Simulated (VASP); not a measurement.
# CaPb (P4/mmm) in VASP: further runs

CaPb is run at these levels: PBEsol; tasks: single point.

Program: VASP 6.6.1. These are calculated values, not measurements. Logs are shortened: lines on timing, memory, paths and dates and some standing lists are left out, and cuts for length are marked.

### Step 1. The cell of the first run

It takes space group P4/mmm (No. 123, tetragonal). Conventional cell: a = 3.480 Å, b = 3.480 Å, c = 4.905 Å, α = 90.00°, β = 90.00°, γ = 90.00°. Within 4.6 Å of Ca (site symmetry 4/mmm) lie 8 Pb at 3.47 Å and 4 Ca at 3.48 Å. Within 4.6 Å of Pb (site symmetry 4/mmm) lie 8 Ca at 3.47 Å and 4 Pb at 3.48 Å.

### Step 2. Single point, PBEsol (29.70 Å³/atom)

The input, INCAR:

```
SYSTEM = CaPb
PREC = Accurate
ENCUT = 520
EDIFF = 1E-7
ISMEAR = 0
SIGMA = 0.15
LREAL = .FALSE.
LASPH = .TRUE.
NELM = 100
ALGO = Fast
ISIF = 2
LWAVE = .FALSE.
LCHARG = .FALSE.
GGA = PS
NBANDS = 19
```

The input, KPOINTS:

```
regular mesh
0
G
  14 14 12
  0 0 0
```

The input, POSCAR:

```
CaPb
1.0
    3.4796745355      0.0000000000      0.0000000000
    0.0000000000      3.4796745355      0.0000000000
    0.0000000000      0.0000000000      4.9052971927
Ca Pb
1 1
Direct
    0.0000000000      0.0000000000      0.0000000000
    0.5000000000      0.5000000000      0.5000000000
```

Potentials or basis: VASP PAW PBE potentials, release 64 (Ca_sv, Pb_d).

The run is started by

```bash
$ cat potpaw_PBE.64/Ca_sv/POTCAR potpaw_PBE.64/Pb_d/POTCAR > POTCAR
$ mpirun -np 1 vasp_std > vasp.out
```

OUTCAR:

```text
SYSTEM = CaPb
   PREC = Accurate
   ENCUT = 520
   EDIFF = 1E-7
   ISMEAR = 0
   LREAL = .FALSE.
   LASPH = .TRUE.
   NELM = 100
   ISIF = 2
   GGA = PS

 ion  position               nearest neighbor table
   1  0.000  0.000  0.000-   2 3.47   2 3.47   2 3.47   2 3.47   2 3.47   2 3.47   2 3.47   2 3.47

   2  0.500  0.500  0.500-   1 3.47   1 3.47   1 3.47   1 3.47   1 3.47   1 3.47   1 3.47   1 3.47

  LATTYP: Found a simple tetragonal cell.
 ALAT       =     3.4796745355
 C/A-ratio  =     1.4097000000

  Lattice vectors:

 A1 = (   3.4796745355,   0.0000000000,   0.0000000000)
 A2 = (   0.0000000000,   3.4796745355,   0.0000000000)
 A3 = (   0.0000000000,   0.0000000000,   4.9052971927)

Analysis of symmetry for initial positions (statically):
=====================================================================
 Subroutine PRICEL returns:
 Original cell was already a primitive cell.

 Routine SETGRP: Setting up the symmetry group for a
 simple tetragonal supercell.

 Subroutine GETGRP returns: Found 16 space group operations
 (whereof 16 operations were pure point group operations)
 out of a pool of 16 trial point group operations.

The static configuration has the point symmetry D_4h.

Analysis of symmetry for dynamics (positions and initial velocities):
=====================================================================
 Subroutine PRICEL returns:
 Original cell was already a primitive cell.

 Routine SETGRP: Setting up the symmetry group for a
 simple tetragonal supercell.

 Subroutine GETGRP returns: Found 16 space group operations
 (whereof 16 operations were pure point group operations)
 out of a pool of 16 trial point group operations.

The dynamic configuration has the point symmetry D_4h.

 Subroutine INISYM returns: Found 16 space group operations
 (whereof 16 operations are pure point group operations),
 and found     1 'primitive' translations

----------------------------------------------------------------------------------------

                                     Primitive cell

  volume of cell :      59.3940

  direct lattice vectors                    reciprocal lattice vectors
     3.479674536  0.000000000  0.000000000     0.287383199  0.000000000  0.000000000
     0.000000000  3.479674536  0.000000000     0.000000000  0.287383199  0.000000000
     0.000000000  0.000000000  4.905297193     0.000000000  0.000000000  0.203861246

  length of vectors
     3.479674536  3.479674536  4.905297193     0.287383199  0.287383199  0.203861246

  position of ions in fractional coordinates (direct lattice)
     0.000000000  0.000000000  0.000000000
     0.500000000  0.500000000  0.500000000

  ion indices of the primitive-cell ions
   primitive index   ion index
                 1           1
                 2           2

----------------------------------------------------------------------------------------

 KPOINTS: regular mesh

Automatic generation of k-mesh.
 Grid dimensions read from file:
 generate k-points for:   14   14   12

 Generating k-lattice:

  Cartesian coordinates                     Fractional coordinates (reciprocal lattice)
     0.020527371  0.000000000  0.000000000     0.071428571  0.000000000  0.000000000
     0.000000000  0.020527371  0.000000000     0.000000000  0.071428571  0.000000000
     0.000000000  0.000000000  0.016988437     0.000000000  0.000000000  0.083333333

  Length of vectors
     0.020527371  0.020527371  0.016988437

  Shift w.r.t. Gamma in fractional coordinates (k-lattice)
     0.000000000  0.000000000  0.000000000

 Subroutine IBZKPT returns following result:
 ===========================================

 Found    252 irreducible k-points:

 Following reciprocal coordinates:
            Coordinates               Weight
  0.000000  0.000000  0.000000      1.000000
  0.071429  0.000000  0.000000      4.000000
  0.142857  0.000000  0.000000      4.000000
  0.214286  0.000000  0.000000      4.000000
  0.285714  0.000000  0.000000      4.000000
  0.357143  0.000000  0.000000      4.000000
[... 16 lines left out ...]
  0.285714  0.214286  0.000000      8.000000
  0.357143  0.214286  0.000000      8.000000
 [... further k-points ...]
   k-points           NKPTS =    252   k-points in BZ     NKDIM =    252   number of bands    NBANDS=     19
   number of dos      NEDOS =    301   number of ions     NIONS =      2
   total plane-waves  NPLWV =  28224
   dimension x,y,z NGX =    28 NGY =   28 NGZ =   36
   dimension x,y,z NGXF=    56 NGYF=   56 NGZF=   72
   ions per type =               1   1
   NGX,Y,Z   is equivalent  to a cutoff of  13.38, 13.38, 12.20 a.u.
   NGXF,Y,Z  is equivalent  to a cutoff of  26.75, 26.75, 24.40 a.u.
 SYSTEM =  CaPb
   PREC   = accura    normal or accurate (medium, high low for compatibility)
   ISTART =      0    job   : 0-new  1-cont  2-samecut
   ICHARG =      2    charge: 1-file 2-atom 10-const
   ISPIN  =      1    spin polarized calculation?
   LNONCOLLINEAR =      F non collinear calculations
   LSORBIT =      F    spin-orbit coupling
   LASPH  =      T    aspherical Exc in radial PAW
   ENCUT  =  520.0 eV  38.22 Ry    6.18 a.u.   6.47  6.47  9.12*2*pi/ulx,y,z
   NELM   =    100;   NELMIN=  2; NELMDL= -5     # of ELM steps
   EDIFF  = 0.1E-06   stopping-criterion for ELM
   LREAL  =      F    real-space projection
   EDIFFG = 0.1E-05   stopping-criterion for IOM
   NSW    =      0    number of steps for IOM
   IBRION =     -1    ionic relax: 0-MD 1-quasi-New 2-CG
   NFREE  =      0    steps in history (QN), initial steepest desc. (CG)
   ISIF   =      2    stress and relaxation
   ISYM   =      2    0-nonsym 1-usesym 2-fastsym
   POTIM  = 0.5000    time-step for ionic-motion
   TEBEG  =    0.0;   TEEND  =   0.0 temperature during run
   PSTRESS=    0.0 pullay stress
   NELECT =      24.0000    total number of electrons
   NUPDOWN=      -1.0000    fix difference up-down
   EMIN   =  10.00;   EMAX   =-10.00  energy-range for DOS
   EFERMI =   0.00;   METHOD = LEGACY
   ISMEAR =     0;   SIGMA  =   0.15  broadening in eV -4-tet -1-fermi 0-gaus
   EFERMI_NEDOS =   21; number of points for ismear=-14 and -15
   IALGO  =     68    algorithm
   IMIX   =      4    mixing-type and parameters
     AMIX     =   0.40;   BMIX     =  1.00
     AMIX_MAG =   1.60;   BMIX_MAG =  1.00
  volume/ion in A,a.u.               =      29.70       200.41
  Fermi-wavevector in a.u.,A,eV,Ry     =   1.210313  2.287160 19.930599  1.464858
  Thomas-Fermi vector in A             =   2.345864
   LORBIT       =      0    0 simple, 1 ext, 2 COOP (PROOUT), +10 PAW based schemes
   GGA     = PS    functional components
   LHFCALC =     F    Hartree Fock is set to
   AEXX    =    0.0000 exact exchange contribution
   IVDW    =     0    specifies the selected vdW correction
   LEPSILON=     F    determine dielectric tensor
   LRPA    =     F    only Hartree local field effects (RPA)
 non-spin polarized calculation
 RMM-DIIS sequential band-by-band and
 Gauss-broadening in eV      SIGMA  =   0.15
  energy-cutoff  :      520.00
  volume of cell :       59.39
 maximum number of plane-waves:      1640
 NGX is ok and might be reduce to    28
   NGX = 13   NGY = 13   NGZ = 19

 number of electron      24.0000002 magnetization

 Free energy of the ion-electron system (eV)
  ---------------------------------------------------
  ext. energy  EPLUGINS =         0.00000000
  ---------------------------------------------------
  free energy    TOTEN  =        -7.20426908 eV

  energy without entropy =       -7.19308207  energy(sigma->0) =       -7.19867558

 E-fermi :   5.3612     XC(G=0):  -9.6921

 val. band max:        5.3556167184   @ k =   0.4286   0.2857   0.0000
 cond. band min:       5.3641062738   @ k =   0.0714   0.0000   0.0833
 fundamental gap:      0.0084895554
 Fermi energy:         5.3611929674

 k-point     1 :       0.0000    0.0000    0.0000
  band No.  band energies     occupation
      1     -36.1318      2.00000
      2     -17.1945      2.00000
      3     -17.1377      2.00000
      4     -17.1377      2.00000
      5     -11.3780      2.00000
      6     -11.1899      2.00000
[... 11 lines left out ...]
     18       9.1893      0.00000
     19       9.8611      0.00000

 k-point     2 :       0.0714    0.0000    0.0000
  band No.  band energies     occupation
      1     -36.1307      2.00000
      2     -17.1932      2.00000
      3     -17.1504      2.00000
      4     -17.1367      2.00000
      5     -11.3685      2.00000
      6     -11.1851      2.00000
[... 11 lines left out ...]
     18       9.8895      0.00000
     19       9.9747      0.00000

 k-point     3 :       0.1429    0.0000    0.0000
  band No.  band energies     occupation
      1     -36.1277      2.00000
      2     -17.1896      2.00000
      3     -17.1858      2.00000
      4     -17.1337      2.00000
      5     -11.3442      2.00000
      6     -11.1696      2.00000
[... 11 lines left out ...]
     18      10.2550      0.00000
     19      10.2873      0.00000

 k-point     4 :       0.2143    0.0000    0.0000
  band No.  band energies     occupation
      1     -36.1233      2.00000
      2     -17.2365      2.00000
      3     -17.1843      2.00000
      4     -17.1295      2.00000
      5     -11.3151      2.00000
      6     -11.1412      2.00000
[... 11 lines left out ...]
     18      10.4793      0.00000
     19      10.6515      0.00000

 k-point     5 :       0.2857    0.0000    0.0000
  band No.  band energies     occupation
      1     -36.1185      2.00000
      2     -17.2921      2.00000
      3     -17.1784      2.00000
      4     -17.1248      2.00000
      5     -11.2912      2.00000
      6     -11.1498      2.00000
[... 11 lines left out ...]
     18      10.5624      0.00000
     19      11.1388      0.00000
[... 334 lines left out ...]
      2     -17.3805      2.00000
      3     -17.1621      2.00000
      4     -17.1612      2.00000
      5     -11.2112      2.00000
      6     -11.1905      2.00000
[... 11 lines left out ...]
     18      11.0432      0.00000
     19      11.0751      0.00000

 k-point    22 :       0.2143    0.2143    0.0000
  band No.  band energies     occupation
      1     -36.1150      2.00000
      2     -17.2301      2.00000
      3     -17.2210      2.00000
      4     -17.1732      2.00000
      5     -11.2221      2.00000
      6     -11.1557      2.00000
[... 11 lines left out ...]
     18      10.0588      0.00000
     19      11.4385      0.00000

 k-point    23 :       0.2857    0.2143    0.0000
  band No.  band energies     occupation
      1     -36.1102      2.00000
      2     -17.2801      2.00000
      3     -17.2190      2.00000
      4     -17.1669      2.00000
      5     -11.1845      2.00000
      6     -11.1771      2.00000
[... 11 lines left out ...]
     18      10.2659      0.00000
     19      11.3715      0.00000

 k-point    24 :       0.3571    0.2143    0.0000
  band No.  band energies     occupation
      1     -36.1059      2.00000
      2     -17.3281      2.00000
      3     -17.2135      2.00000
      4     -17.1611      2.00000
      5     -11.1969      2.00000
      6     -11.1683      2.00000
[... 11 lines left out ...]
     18      10.4157      0.00000
     19      11.1536      0.00000

 [... further k-points ...]
[... 5 lines left out ...]
  --------------------------------------------------------------------------------------
  -------------------------------------------------------------------------------------
  Total        0.0785465      0.0785465     -1.7699078      0.0000000      0.0000000      0.0000000
  in kB        2.1188241      2.1188241    -47.7439842      0.0000000      0.0000000      0.0000000
  external PRESSURE =     -14.5021120 kB  Pullay stress =       0.0000000 kB

 VOLUME and BASIS-vectors are now :
 -----------------------------------------------------------------------------
  energy-cutoff  :      520.00
  volume of cell :       59.39
      direct lattice vectors                 reciprocal lattice vectors
     3.479674536  0.000000000  0.000000000     0.287383199  0.000000000  0.000000000
     0.000000000  3.479674536  0.000000000     0.000000000  0.287383199  0.000000000
     0.000000000  0.000000000  4.905297193     0.000000000  0.000000000  0.203861246

 POSITION                                       TOTAL-FORCE (eV/Angst)
 -----------------------------------------------------------------------------------
      0.00000      0.00000      0.00000         0.000000      0.000000      0.000000
      1.73984      1.73984      2.45265         0.000000      0.000000      0.000000
 -----------------------------------------------------------------------------------
    total drift:                                0.000000      0.000000      0.000000

  FREE ENERGIE OF THE ION-ELECTRON SYSTEM (eV)
  ---------------------------------------------------
  free  energy   TOTEN  =        -7.2042690846 eV

  energy  without entropy=       -7.1930820739  energy(sigma->0) =       -7.19867558
```

Run time: 6.7 min. Hardware: 1 thread of Intel Xeon Platinum 8259CL at 2.50GHz (Skylake/Cascade Lake), shared host; peak memory 0.4 GiB.

Results:

| Item | Value |
| --- | --- |
| Free energy | -7.2043 eV |
| Pressure | -1.5 GPa |
| Band gap on the k mesh | zero (bands 12 and 13 overlap by 2.80 eV) |

Levels at points of the mesh, in eV from the Fermi level:
```
           k point  band 9  band 10  band 11  band 12  band 13  band 14  band 15  band 16
(0.00, 0.00, 0.00)  -16.44   -10.09    -1.29    -0.65     1.06     3.74     3.75     3.75
(0.50, 0.00, 0.00)  -16.38    -8.17    -3.89    -1.03     1.19     2.65     2.91     3.93
(0.50, 0.50, 0.00)  -16.32    -6.65    -1.68    -1.68     1.33     1.36     1.85     1.85
(0.00, 0.00, 0.50)  -16.44    -9.64    -4.34     1.09     2.13     2.34     2.34     4.49
(0.50, 0.00, 0.50)  -16.37    -8.14    -3.04    -1.79     0.02     3.07     3.16     3.19
(0.50, 0.50, 0.50)  -16.32    -6.31    -2.07    -2.07    -1.59     3.33     3.33     3.40
```

Caveat: the PAW data sets were made with another functional, which shifts forces and pressure a little; spin-orbit coupling is left out, which moves the levels of the heavy elements.

(Part 1 of 2 ends here.)

The gap in the log of VASP goes by the Fermi energy; the results here count the filled bands.